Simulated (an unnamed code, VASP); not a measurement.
# Hf8GaSi7O32: VASP beside the unnamed code, part 2 of 2

Wanted: the spread between two codes on one cell, functional and k mesh. Of the first pair: The structure shown is the start of the unnamed-code relaxation below; VASP solves that cell, so the two are compared at the walk's first step.

VASP 6.6.1 and the unnamed code.

So far: The starting structure; the unnamed code: relaxation, PBE0.

## Step 3: VASP: single point, PBE0, start cell, pair 1

Level of this step: PBE0; plane waves and PAW (Hf_pv, Si, Ga_d, O) (VASP).

The same cell, functional and mesh now go to VASP, with its own data sets.

Lines of VASP's logs that name or quote its potential files are left out.

The run reads the wave functions of an earlier VASP run, which isn't shown here.

The input, INCAR:

```
SYSTEM = Hf8GaSi7O32
PREC = Accurate
ENCUT = 520
EDIFF = 1E-06
NELM = 100
ISMEAR = 0
SIGMA = 0.01
LREAL = Auto
ALGO = Normal
LHFCALC = .TRUE.
AEXX = 0.25
GGA = PE
LASPH = .TRUE.
NELECT = 314
NBANDS = 190
PRECFOCK = Fast
LORBIT = 11
LWAVE = .FALSE.
LCHARG = .FALSE.
ISIF = 2
```

The input, POSCAR:

```
Hf8GaSi7O32
1.0
    0.0000000000      6.6465279196      6.0147349643
    6.6465279196      0.0000000000      6.0147349643
    6.6465279196      6.6465279196      0.0000000000
Hf Si Ga O
8 7 1 32
Direct
    0.9997714238      0.0023171138      0.9951212480
    0.2477820306      0.2484823963      0.2483645349
    0.4955152869      0.5034628951      0.5018860752
    0.7495053858      0.7449192319      0.7531381178
    0.1266457792      0.6258450665      0.8776799500
    0.3787253989      0.8769689991      0.1241678471
    0.6220614817      0.1268737626      0.3789756133
    0.8767448386      0.3761467759      0.6273746237
    0.1202493259      0.6273136219      0.3744294056
    0.3696189706      0.8761524631      0.6267726913
    0.6266082695      0.1225480985      0.8717209515
    0.8746433015      0.3771912423      0.1279696538
    0.9981586974      0.9995279837      0.5050872139
    0.2484543788      0.2485706801      0.7476819619
    0.4995775720      0.4972562096      0.9980253930
    0.7548338566      0.7511034879      0.2474739770
    0.0650629729      0.2510354107      0.7536116894
    0.3226541641      0.4992081506      0.9969473039
    0.5647126039      0.7498813137      0.2538125067
    0.8212853170      0.0028051923      0.4935515581
    0.1907914717      0.8727099192      0.8125421607
    0.4429061598      0.1248847770      0.0622423990
    0.6939546835      0.3811686658      0.3045013645
    0.9377195052      0.6252319891      0.5615059733
    0.1274432163      0.4467223987      0.3727785597
    0.3803339592      0.6933810155      0.6236473798
    0.6230094907      0.9408128649      0.8785537497
    0.8799340973      0.1884619398      0.1215423248
    0.9985614261      0.8224511421      0.6817220324
    0.2544704150      0.0698406331      0.9324071692
    0.4977871828      0.3154567970      0.1834409794
    0.7564466403      0.5671300505      0.4286904862
    0.1850451338      0.0025485079      0.3143989429
    0.4292740038      0.2480369707      0.5660769645
    0.6790926159      0.4966692492      0.8224194699
    0.9311104330      0.7440506606      0.0716110000
    0.0614320566      0.3737227782      0.1216438312
    0.3115670416      0.6240592218      0.3716472704
    0.5597748264      0.8759772144      0.6211852320
    0.8064601721      0.1254528770      0.8800469991
    0.1284585478      0.8083968637      0.1895086714
    0.3718114962      0.0629812280      0.4399828821
    0.6180886649      0.3091915949      0.6938400753
    0.8687815092      0.5578110258      0.9466006190
    0.2512167458      0.4275661141      0.7534732339
    0.4986914763      0.6810077194      0.9981846431
    0.7462402530      0.9379307138      0.2503522657
    0.9949041819      0.1798016102      0.5036007700
```

The input, KPOINTS:

```
Automatic mesh
0
Gamma
1 1 1
0 0 0
```

The projector-augmented-wave data sets are Hf_pv, Si, Ga_d and O (PBE family, release 64).

Command:

```bash
$ export OMP_NUM_THREADS=3
$ mpirun -np 1 vasp_gam
```

Numbers of over 12 decimals in the logs are rounded to 6 here.

Log:

```text
[banner, memory and clock lines left out]
running    1 mpi-ranks, on    1 nodes
[...]
Offloading initialized ...    1 GPUs detected
[...]
LDA part: xc-table for (Slater+PW92), standard interpolation
 found WAVECAR, reading the header
 POSCAR, INCAR and KPOINTS ok, starting setup
[...]
reading WAVECAR
 the WAVECAR file was read successfully
 initial charge from wavefunction
 entering main loop
       N       E                     dE             d eps       ncg     rms          rms(c)
DAV:   1    -0.543062030900E+03   -0.54306E+03   -0.93132E+00   488   0.127E+01    0.903E+00
DAV:   2    -0.543119096263E+03   -0.57065E-01   -0.83159E-01   544   0.368E+00    0.716E+00
DAV:   3    -0.543053845003E+03    0.65251E-01   -0.15560E-01   536   0.136E+00    0.459E+00
DAV:   4    -0.543047179445E+03    0.66656E-02   -0.36671E-02   480   0.498E-01    0.325E+00
[...]
DAV:   8    -0.543043134682E+03    0.59799E-04   -0.86004E-05   480   0.286E-02    0.426E-01
DAV:   9    -0.543043124405E+03    0.10276E-04   -0.26093E-05   472   0.138E-02    0.258E-01
DAV:  10    -0.543043123484E+03    0.92171E-06   -0.52762E-06   400   0.745E-03
   1 F= -.54304312E+03 E0= -.54304312E+03  d E =-.370001E-34
```

OUTCAR, selected parts (step 3):

```text
  Total       -5.3813700    -10.3930732      0.7110453     -0.8466875     -0.7701532     -0.7533282
  in kB      -16.2243488    -31.3341854      2.1437378     -2.5526871     -2.3219429     -2.2712170
  external PRESSURE =     -15.1382655 kB  Pullay stress =       0.0000000 kB

 POSITION                                       TOTAL-FORCE (eV/Angst)
 -----------------------------------------------------------------------------------
      6.62950     13.25911      6.02730         1.402784      1.104735     -1.889843
      3.30231      3.29765      2.98490         0.010585      0.665932      0.478620
      6.68208      6.62926      6.00859        -0.589158     -0.108111      1.953759
      9.95688      9.98736      8.98857         0.451892     -0.455183     -0.068917
      9.99322      6.67528      4.52603         0.942092     -0.142360     -0.736241
      6.65408      3.34249      7.55267         0.005166      1.346994     -0.858136
      3.36214      6.65342      4.50465        -2.465912     -0.372703      0.287072
      6.66993      9.99717      7.53581        -0.290517     -2.394363     -0.339124
      6.65811      3.28790      4.49639         0.366314      0.642941      1.816284
      9.98923      6.62254      7.49298        -0.376572      0.254520      2.272631
      6.60844      9.95869      4.50598         2.007997      0.490268      0.353384
      3.35757      6.66389      7.52945        -1.777875     -0.319189     -0.934686
     10.00047      9.99137     12.01556        -1.783957     -1.571339      1.013909
      6.62162      6.62085      2.98947         0.780387      1.553341      0.772443
[...]
-----------------------------------------------------------------------------------
    total drift:                               -0.002663     -0.001994      0.006196

  FREE ENERGIE OF THE ION-ELECTRON SYSTEM (eV)
  ---------------------------------------------------
  free  energy   TOTEN  =      -543.0431234838 eV

  energy  without entropy=     -543.0431234838  energy(sigma->0) =     -543.04312348

[... 3 further parts left out ...]
[key lines of the parts left out:]
E-fermi :   2.0290
```

The cell is charged against a uniform background. The k-mesh is coarse for unscreened exact exchange, which converges slowly with it. Harder data sets than Hf_pv exist (the GW ones), and pressures, volumes and forces can shift noticeably with them.

## Step 4: Side by side

Known differences besides the potentials themselves: exact exchange at q = 0 is treated differently, which shows on coarse meshes; VASP keeps PBE cores, the unnamed code makes them for the functional; fixed occupations in the unnamed code, narrow Gaussian smearing in VASP; the cutoff is 420 eV in the unnamed code and 520 eV in VASP (PREC = Accurate, projectors in real space); VASP takes a coarser grid for exact exchange (PRECFOCK = Fast). Total energies have different zeros and are not compared.

Forces on 10 of the 48 atoms, those with the largest forces and the largest differences (eV/Å; atoms numbered as in POSCAR):

| atom | unnamed code x, y, z | VASP x, y, z |
| --- | --- | --- |
| Hf1 | 1.408, 1.160, -1.931 | 1.403, 1.105, -1.890 |
| Ga16 | 2.892, -1.116, -2.261 | 2.859, -1.103, -2.229 |
| O19 | 0.075, -4.778, -4.353 | 0.071, -4.890, -4.472 |
| O21 | -0.815, -0.229, 0.913 | -0.644, -0.235, 0.738 |
| O26 | 0.490, -0.217, -0.617 | 0.307, -0.218, -0.781 |
| O28 | 2.156, -0.025, 1.593 | 1.990, -0.028, 1.455 |
| O32 | 0.173, 6.520, -5.947 | 0.184, 6.614, -6.030 |
| O34 | 0.505, -0.038, -0.200 | 0.315, -0.033, -0.046 |
| O36 | -8.356, -0.141, 7.501 | -8.440, -0.145, 7.570 |
| O47 | 4.949, -0.017, 4.776 | 5.057, -0.016, 4.875 |

The forces differ by 103 meV/Å r.m.s., which is 6.0 % of the r.m.s. force of 1.708 eV/Å (both taken over all components). The cell carries a charge of -1 e against a uniform background, so its pressure also hangs on how the neutralising background is counted, and in a defect's cell a gap may be the spacing between its levels.

## Step 5: unnamed code: relaxation, PBE0

This run makes the geometry at which the two programs are then compared.

The structure compared here is the end of the unnamed-code relaxation.

This is the run of step 2 again, met here at its other cell.

## Step 6: VASP: single point, PBE0, relaxed atoms in a fixed cell, pair 2

The same cell, functional and mesh now go to VASP, with its own data sets.

The run reads the wave functions of an earlier VASP run, which isn't shown here.

INCAR is that of step 3.

The input, POSCAR:

```
Hf8GaSi7O32
1.0
    0.0000000000      6.6465279200      6.0147349600
    6.6465279200      0.0000000000      6.0147349600
    6.6465279200      6.6465279200      0.0000000000
Hf Si Ga O
8 7 1 32
Direct
    0.0017095030      0.0021544247      0.9983106315
    0.2497291201      0.2502561053      0.2502339805
    0.4978102802      0.4982560543      0.5022389174
    0.7497155518      0.7502615304      0.7502346385
    0.1277206032      0.6314248771      0.8722317691
    0.3717964421      0.8690154843      0.1314376634
    0.6308917336      0.1282470395      0.3690827817
    0.8686023632      0.3722294150      0.6282481505
    0.1193598066      0.6241977534      0.3762821816
    0.3801365626      0.8762769293      0.6198272963
    0.6237084908      0.1198108672      0.8806908999
    0.8757599561      0.3806405223      0.1242091541
    0.9997494493      0.0002431817      0.5002269545
    0.2497495150      0.2502056868      0.7502816057
    0.4997471258      0.5002408843      0.0002255197
    0.7497624116      0.7502339843      0.2502787551
    0.0684522136      0.2532214446      0.7472457424
    0.3209398056      0.4994464457      0.9968094408
    0.5479069949      0.7415813058      0.2589111525
    0.8167378102      0.0036463236      0.5010077928
    0.2007643704      0.8826187094      0.7991970437
    0.4437852426      0.1215332593      0.0629162262
    0.6934641335      0.3764680196      0.3065409529
    0.9371540283      0.6281754941      0.5562445428
    0.1210661072      0.4442492630      0.3723035188
    0.3759501812      0.6939310825      0.6240510098
    0.6276599262      0.9376287616      0.8789433539
    0.8820912538      0.2012631689      0.1178814928
    0.0031453934      0.8172535440      0.6790541731
    0.2528153999      0.0689096595      0.9315721633
    0.4989488719      0.3214344297      0.1832406509
    0.7410950962      0.5483579648      0.4521578827
    0.1785779450      0.0010012735      0.3172406401
    0.4310460068      0.2471762692      0.5689783603
    0.6827723558      0.4968471653      0.8214133222
    0.9516402717      0.7588469154      0.0484057981
    0.0557461978      0.3789025963      0.1281465830
    0.2987640283      0.6178154458      0.3825924906
    0.5623649546      0.8723156294      0.6215114268
    0.8060886209      0.1239296229      0.8764490353
    0.1235354415      0.8065017870      0.1939610729
    0.3784119826      0.0562330084      0.4376094964
    0.6173409233      0.2991955142      0.7013303949
    0.8717763339      0.5628740079      0.9442572641
    0.2466752601      0.4315408929      0.7532905687
    0.4963358676      0.6832818428      0.9994021196
    0.7583805656      0.9521084891      0.2416286796
    0.0005365009      0.1790825098      0.5036044097
```

KPOINTS is that of step 3.

Log:

```text
[... set-up lines as in an earlier step ...]
 entering main loop
       N       E                     dE             d eps       ncg     rms          rms(c)
DAV:   1    -0.546804600824E+03   -0.54680E+03   -0.93920E+00   528   0.112E+01    0.933E+00
DAV:   2    -0.546864711957E+03   -0.60111E-01   -0.67334E-01   544   0.273E+00    0.733E+00
DAV:   3    -0.546798355039E+03    0.66357E-01   -0.12902E-01   528   0.106E+00    0.462E+00
DAV:   4    -0.546791125374E+03    0.72297E-02   -0.32040E-02   488   0.464E-01    0.323E+00
[...]
DAV:   8    -0.546787225334E+03    0.58349E-04   -0.72194E-05   488   0.259E-02    0.420E-01
DAV:   9    -0.546787215009E+03    0.10324E-04   -0.24096E-05   504   0.134E-02    0.255E-01
DAV:  10    -0.546787214491E+03    0.51881E-06   -0.49882E-06   408   0.729E-03
   1 F= -.54678721E+03 E0= -.54678721E+03  d E =-.219055E-18
```

Parts of OUTCAR (step 6):

```text
  Total      -11.6046515    -11.6044513     -5.4270887     -0.0447847     -0.0215142     -0.0187160
  in kB      -34.9869856    -34.9863821    -16.3621869     -0.1350219     -0.0648635     -0.0564271
  external PRESSURE =     -28.7785182 kB  Pullay stress =       0.0000000 kB

 POSITION                                       TOTAL-FORCE (eV/Angst)
 -----------------------------------------------------------------------------------
      6.64962      6.64666      0.02324         0.001586      0.000279     -0.020273
      3.32652      3.32302      3.00728        -0.001927      0.000070     -0.000465
      6.64982      6.64685      5.99108        -0.000530     -0.001963      0.021477
      9.97309      9.96946      9.02196        -0.001480      0.002136      0.001307
      9.99410      6.64621      4.56606         0.050338      0.002080      0.002855
      6.64954      3.34476      7.46315         0.002814      0.047667     -0.004416
      3.30552      6.64636      4.56602        -0.052395     -0.000387      0.004720
      6.64970      9.94886      7.46327        -0.000461     -0.050692     -0.006310
      6.64972      3.29430      4.47230        -0.001545      0.006617     -0.012452
      9.94390      6.64629      7.55699         0.005654     -0.001208      0.012399
      6.64986      9.99903      4.47207        -0.001626     -0.007709     -0.008179
      3.35550      6.64632      7.55692        -0.006898     -0.000407      0.014431
      3.32639      9.96964      6.01469         0.001759     -0.001634      0.000148
      6.64977      6.64673      3.00710        -0.001536     -0.001098      0.000625
[...]
-----------------------------------------------------------------------------------
    total drift:                                0.000692      0.000645      0.007558

  FREE ENERGIE OF THE ION-ELECTRON SYSTEM (eV)
  ---------------------------------------------------
  free  energy   TOTEN  =      -546.7872144907 eV

  energy  without entropy=     -546.7872144907  energy(sigma->0) =     -546.78721449

[... 1 part as in an earlier step ...]

[... 2 further parts left out ...]
[key lines of the parts left out:]
E-fermi :   1.3815
```

The run ends at a pressure of -2.88 GPa, with forces up to 0.26 eV/Å.

## Step 7: Comparison

Compared:

| quantity | unnamed code | VASP | difference |
| --- | --- | --- | --- |
| gap on the k mesh (eV) | 7.828 | 7.783 | +0.045 |

Forces on 7 of the 48 atoms, those with the largest forces and the largest differences (eV/Å; atoms numbered as in POSCAR):

| atom | unnamed code x, y, z | VASP x, y, z |
| --- | --- | --- |
| O19 | 0.000, -0.018, -0.002 | 0.001, -0.186, -0.176 |
| O23 | 0.007, 0.000, -0.001 | 0.147, 0.000, -0.174 |
| O32 | 0.000, 0.017, 0.001 | 0.000, 0.185, -0.174 |
| O36 | -0.015, 0.000, -0.001 | -0.184, 0.000, 0.173 |
| O37 | 0.000, 0.002, 0.003 | -0.005, 0.168, 0.153 |
| O38 | 0.001, 0.001, -0.001 | 0.000, 0.157, 0.165 |
| O47 | 0.014, 0.000, 0.001 | 0.183, 0.000, 0.174 |

The forces differ by 106 meV/Å r.m.s., where the r.m.s. force is 0.006 eV/Å in the unnamed code and 0.107 eV/Å in VASP: the atoms lie near their places of rest in the unnamed code, so a percentage would say little (all taken over all components). A gap on the mesh is an upper bound, since the band edges may lie between its points; neither run holds spin-orbit coupling, which can move the band edges of a compound of Hf. The cell carries a charge of -1 e against a uniform background, so its pressure also hangs on how the neutralising background is counted, and in a defect's cell a gap may be the spacing between its levels.

## Step 8: What came out

| Quantity | Value |
| --- | --- |
| r.m.s. force difference (single point, PBE0, start cell, pair 1) | 6.0 % of the r.m.s. force |
| r.m.s. force difference (single point, PBE0, relaxed atoms in a fixed cell, pair 2) | 106 meV/Å |
| difference in gap on the k mesh (single point, PBE0, relaxed atoms in a fixed cell, pair 2) | 0.045 eV |

**Reading.** The r.m.s. force difference is 106 meV/Å (single point, PBE0, relaxed atoms in a fixed cell, pair 2), beyond the 12 meV/Å picked in this series as the mark of a large difference. The data sets hold unlike numbers of valence electrons (442 in the unnamed code and 314 in VASP), so part of the differences may come from the potentials. What causes the difference of the single point, PBE0, start cell, pair 1 pair stays open here. What causes the difference of the single point, PBE0, relaxed atoms in a fixed cell, pair 2 pair stays open here. Such differences can come from data sets, numerical settings and the points named under the comparisons, not from the functional's error against experiment.

[Lines on the potential files, build, host, timing and source positions are cut from VASP's logs without a mark.]

[Logs are printed without paths, hosts, clocks, repeated set-up lines and the standing remarks that a program may print on its own settings, such as how far it seeks lower states.]

[Hosts, paths, dates, database ids (printed as entryN), source tags and the programs' standing remarks are cut or masked in the printed files.]

[VASP runs that did not converge can be left out without a line of their own.]
